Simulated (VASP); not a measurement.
# TmHgCl in VASP: notebook

TmHgCl is run at these levels: PBE; tasks: single point, relaxation of cell and atoms.

All numbers are computed with VASP 6.6.1; they aren't measurements. Logs are shortened: lines on timing, memory, paths and dates and some standing lists are left out, and cuts for length are marked.

### Step 1. The cell of the first run

It takes space group Pmmm (No. 47, orthorhombic). Conventional cell: a = 4.147 Å, b = 4.190 Å, c = 4.278 Å, α = 90.00°, β = 90.00°, γ = 90.00°. Within 3.9 Å of Tm (site symmetry mmm) lie 4 Cl at 2.95 Å and 8 Hg at 3.64 Å. Within 2.8 Å of Hg (site symmetry mmm) lie 2 Cl at 2.14 Å. Cl (site symmetry mmm) has 2 Hg at 2.14 Å within 2.8 Å.

The cell was built from a structure type or drawn by symmetry, and may not be a known phase.

### Step 2. Single point, PBE

The input, INCAR:

```
ALGO = Normal
EDIFF = 1E-6
ENCUT = 500
GGA = PE
GGA_COMPAT = F
ISIF = 2
ISMEAR = 0
LASPH = T
LCHARG = T
LELF = T
LMAXMIX = 6
LREAL = F
LVHAR = T
LWAVE = F
NBANDS = 21
NELM = 200
PREC = Accurate
SIGMA = 0.1
```

The input, KPOINTS:

```
k-points
0
Gamma
  4 4 4
```

The input, POSCAR:

```
TmHgCl
1.0
    4.1470845500      0.0000000000      0.0000000000
    0.0000000000      4.1902357500      0.0000000000
    0.0000000000      0.0000000000      4.2776644800
Tm Hg Cl
1 1 1
Direct
    0.0000000000      0.0000000000      0.0000000000
    0.5000000000      0.5000000000      0.5000000000
    0.5000000000      0.5000000000      0.0000000000
```

Potentials or basis: VASP PAW PBE potentials, release 64 (Tm_3, Hg, Cl), 4f in core.

Command:

```
$ cat potpaw_PBE.64/Tm_3/POTCAR potpaw_PBE.64/Hg/POTCAR potpaw_PBE.64/Cl/POTCAR > POTCAR
$ mpirun -np 1 vasp_std > vasp.out
```

OUTCAR:

```text
EDIFF = 1E-6
   ENCUT = 500
   GGA = PE
   ISIF = 2
   ISMEAR = 0
   LASPH = T
   LREAL = F
   NELM = 200
   PREC = Accurate

 ion  position               nearest neighbor table
   1  0.000  0.000  0.000-   3 2.95   3 2.95   3 2.95   3 2.95   2 3.64   2 3.64   2 3.64   2 3.64
                             2 3.64   2 3.64   2 3.64   2 3.64
   2  0.500  0.500  0.500-   3 2.14   3 2.14   1 3.64   1 3.64   1 3.64   1 3.64   1 3.64   1 3.64
                             1 3.64   1 3.64
   3  0.500  0.500  0.000-   2 2.14   2 2.14   1 2.95   1 2.95   1 2.95   1 2.95

  LATTYP: Found a simple orthorhombic cell.
 ALAT       =     4.1470845500
 B/A-ratio  =     1.0104051894
 C/A-ratio  =     1.0314871637

  Lattice vectors:

 A1 = (   4.1470845500,   0.0000000000,   0.0000000000)
 A2 = (   0.0000000000,   4.1902357500,   0.0000000000)
 A3 = (   0.0000000000,   0.0000000000,   4.2776644800)

Analysis of symmetry for initial positions (statically):
=====================================================================
 Subroutine PRICEL returns:
 Original cell was already a primitive cell.

 Routine SETGRP: Setting up the symmetry group for a
 simple orthorhombic supercell.

 Subroutine GETGRP returns: Found  8 space group operations
 (whereof  8 operations were pure point group operations)
 out of a pool of  8 trial point group operations.

The static configuration has the point symmetry D_2h.

Analysis of symmetry for dynamics (positions and initial velocities):
=====================================================================
 Subroutine PRICEL returns:
 Original cell was already a primitive cell.

 Routine SETGRP: Setting up the symmetry group for a
 simple orthorhombic supercell.

 Subroutine GETGRP returns: Found  8 space group operations
 (whereof  8 operations were pure point group operations)
 out of a pool of  8 trial point group operations.

The dynamic configuration has the point symmetry D_2h.

 Subroutine INISYM returns: Found  8 space group operations
 (whereof  8 operations are pure point group operations),
 and found     1 'primitive' translations

----------------------------------------------------------------------------------------

                                     Primitive cell

  volume of cell :      74.3341
[... 79 lines left out ...]
   NGX,Y,Z   is equivalent  to a cutoff of  12.03, 12.70, 12.44 a.u.
   NGXF,Y,Z  is equivalent  to a cutoff of  24.05, 25.39, 24.87 a.u.
 SYSTEM =  unknown system
   PREC   = accura    normal or accurate (medium, high low for compatibility)
   ISTART =      0    job   : 0-new  1-cont  2-samecut
   ICHARG =      2    charge: 1-file 2-atom 10-const
   ISPIN  =      1    spin polarized calculation?
   LNONCOLLINEAR =      F non collinear calculations
   LSORBIT =      F    spin-orbit coupling
   LASPH  =      T    aspherical Exc in radial PAW
   ENCUT  =  500.0 eV  36.75 Ry    6.06 a.u.   7.56  7.64  7.80*2*pi/ulx,y,z
   NELM   =    200;   NELMIN=  2; NELMDL= -5     # of ELM steps
   EDIFF  = 0.1E-05   stopping-criterion for ELM
   LREAL  =      F    real-space projection
[... 7 lines left out ...]
   TEBEG  =    0.0;   TEEND  =   0.0 temperature during run
   PSTRESS=    0.0 pullay stress
   NELECT =      28.0000    total number of electrons
   NUPDOWN=      -1.0000    fix difference up-down
   EMIN   =  10.00;   EMAX   =-10.00  energy-range for DOS
   EFERMI =   0.00;   METHOD = LEGACY
   ISMEAR =     0;   SIGMA  =   0.10  broadening in eV -4-tet -1-fermi 0-gaus
   EFERMI_NEDOS =   21; number of points for ismear=-14 and -15
   IALGO  =     38    algorithm
   IMIX   =      4    mixing-type and parameters
     AMIX     =   0.40;   BMIX     =  1.00
     AMIX_MAG =   1.60;   BMIX_MAG =  1.00
  volume/ion in A,a.u.               =      24.78       167.21
  Fermi-wavevector in a.u.,A,eV,Ry     =   1.182310  2.234243 19.019009  1.397858
  Thomas-Fermi vector in A             =   2.318567
   LORBIT       =      0    0 simple, 1 ext, 2 COOP (PROOUT), +10 PAW based schemes
   GGA     = PE    functional components
   LHFCALC =     F    Hartree Fock is set to
   AEXX    =    0.0000 exact exchange contribution
   IVDW    =     0    specifies the selected vdW correction
   LEPSILON=     F    determine dielectric tensor
   LRPA    =     F    only Hartree local field effects (RPA)
 non-spin polarized calculation
 Gauss-broadening in eV      SIGMA  =   0.10
  energy-cutoff  :      500.00
  volume of cell :       74.33
 maximum number of plane-waves:      1904
   NGX = 15   NGY = 15   NGZ = 15

 number of electron      27.9999998 magnetization

 Free energy of the ion-electron system (eV)
  ---------------------------------------------------
  ext. energy  EPLUGINS =         0.00000000
  ---------------------------------------------------
  free energy    TOTEN  =        -3.30623796 eV

  energy without entropy =       -3.30275694  energy(sigma->0) =       -3.30449745

 E-fermi :   4.6850     XC(G=0):  -9.9999

 val. band max:        4.5729276061   @ k =   0.2500   0.2500   0.2500
 cond. band min:       4.7034315086   @ k =   0.0000   0.0000   0.0000
 fundamental gap:      0.1305039025
 Fermi energy:         4.6849685646

 k-point     1 :       0.0000    0.0000    0.0000
  band No.  band energies     occupation
      1     -22.5330      2.00000
      2     -22.5148      2.00000
      3     -22.2963      2.00000
      4     -15.9070      2.00000
      5      -4.1243      2.00000
      6      -4.1189      2.00000
[... 565 lines left out ...]
     20       8.9933      0.00000
     21       9.2672      0.00000

 [... further k-points ...]

------------------------ aborting loop because EDIFF is reached ----------------------------------------

  FORCE on cell =-STRESS in cart. coord.  units (eV):
  Direction    XX          YY          ZZ          XY          YZ          ZX
  --------------------------------------------------------------------------------------
  -------------------------------------------------------------------------------------
  Total       -2.9550211     -2.8604985     30.4247682      0.0000000      0.0000000      0.0000000
  in kB      -63.6917394    -61.6544238    655.7673574      0.0000000      0.0000000      0.0000000
  external PRESSURE =     176.8070647 kB  Pullay stress =       0.0000000 kB

 VOLUME and BASIS-vectors are now :
 -----------------------------------------------------------------------------
  energy-cutoff  :      500.00
  volume of cell :       74.33
      direct lattice vectors                 reciprocal lattice vectors
     4.147084550  0.000000000  0.000000000     0.241133256  0.000000000  0.000000000
     0.000000000  4.190235750  0.000000000     0.000000000  0.238650057  0.000000000
     0.000000000  0.000000000  4.277664480     0.000000000  0.000000000  0.233772425

 POSITION                                       TOTAL-FORCE (eV/Angst)
 -----------------------------------------------------------------------------------
      0.00000      0.00000      0.00000         0.000000      0.000000      0.000000
      2.07354      2.09512      2.13883         0.000000      0.000000      0.000000
      2.07354      2.09512      0.00000         0.000000      0.000000      0.000000
 -----------------------------------------------------------------------------------
    total drift:                                0.000000      0.000000      0.000000

  FREE ENERGIE OF THE ION-ELECTRON SYSTEM (eV)
  ---------------------------------------------------
  free  energy   TOTEN  =        -3.3062379599 eV

  energy  without entropy=       -3.3027569445  energy(sigma->0) =       -3.30449745
```

stdout:

```text
POSCAR found type information on POSCAR TmHgCl
 POSCAR found :  3 types and       3 ions
 scaLAPACK will be used
 LDA part: xc-table for (Slater+PW92), standard interpolation
 POSCAR, INCAR and KPOINTS ok, starting setup
 FFT: planning ... GRIDC
 FFT: planning ... GRID_SOFT
 FFT: planning ... GRID
 WAVECAR not read
 entering main loop
```

Wall time 17 s (1 thread of AMD EPYC 9R45 (Zen 5), shared host); peak memory 0.17 GiB.

What came out:

```yaml
Free_energy: -3.3062 eV
Pressure: 17.7 GPa
Band_gap_on_the_k_mesh: zero (bands 14 and 15 overlap by 1.70 eV)
```

Stress tensor (GPa, compression positive):
```
-6.37  0.00  0.00
 0.00 -6.17  0.00
 0.00  0.00 65.58
```

Levels at points of the mesh, in eV from the Fermi level:
```csv
k point,band 12,band 13,band 14,band 15,band 16,band 17
"(0.00, 0.00, 0.00)",-7.41,-4.47,-1.18,0.02,0.95,1.76
"(0.50, 0.00, 0.00)",-7.82,-3.02,-1.76,1.45,1.56,2.24
"(0.00, 0.50, 0.00)",-7.83,-3.07,-1.79,1.32,1.58,2.29
"(0.50, 0.50, 0.00)",-7.74,-2.05,-0.52,1.20,1.21,1.30
"(0.00, 0.00, 0.50)",-5.21,-1.23,-1.16,0.10,0.21,0.84
"(0.50, 0.00, 0.50)",-5.54,-1.66,1.35,1.51,1.71,2.13
"(0.00, 0.50, 0.50)",-5.52,-1.66,1.38,1.40,1.76,2.14
"(0.50, 0.50, 0.50)",-5.50,-2.12,-2.10,0.97,1.59,2.93
```

Caveat: the k points lie up to 0.38 Å⁻¹ apart, too coarse for converged energies and pressures of a metal; spin-orbit coupling is left out, which moves the levels of the heavy elements; the 4f electrons are frozen in the core, so they carry no moment and show no levels; the run has no spin polarisation.

[end of part 1 of 3]
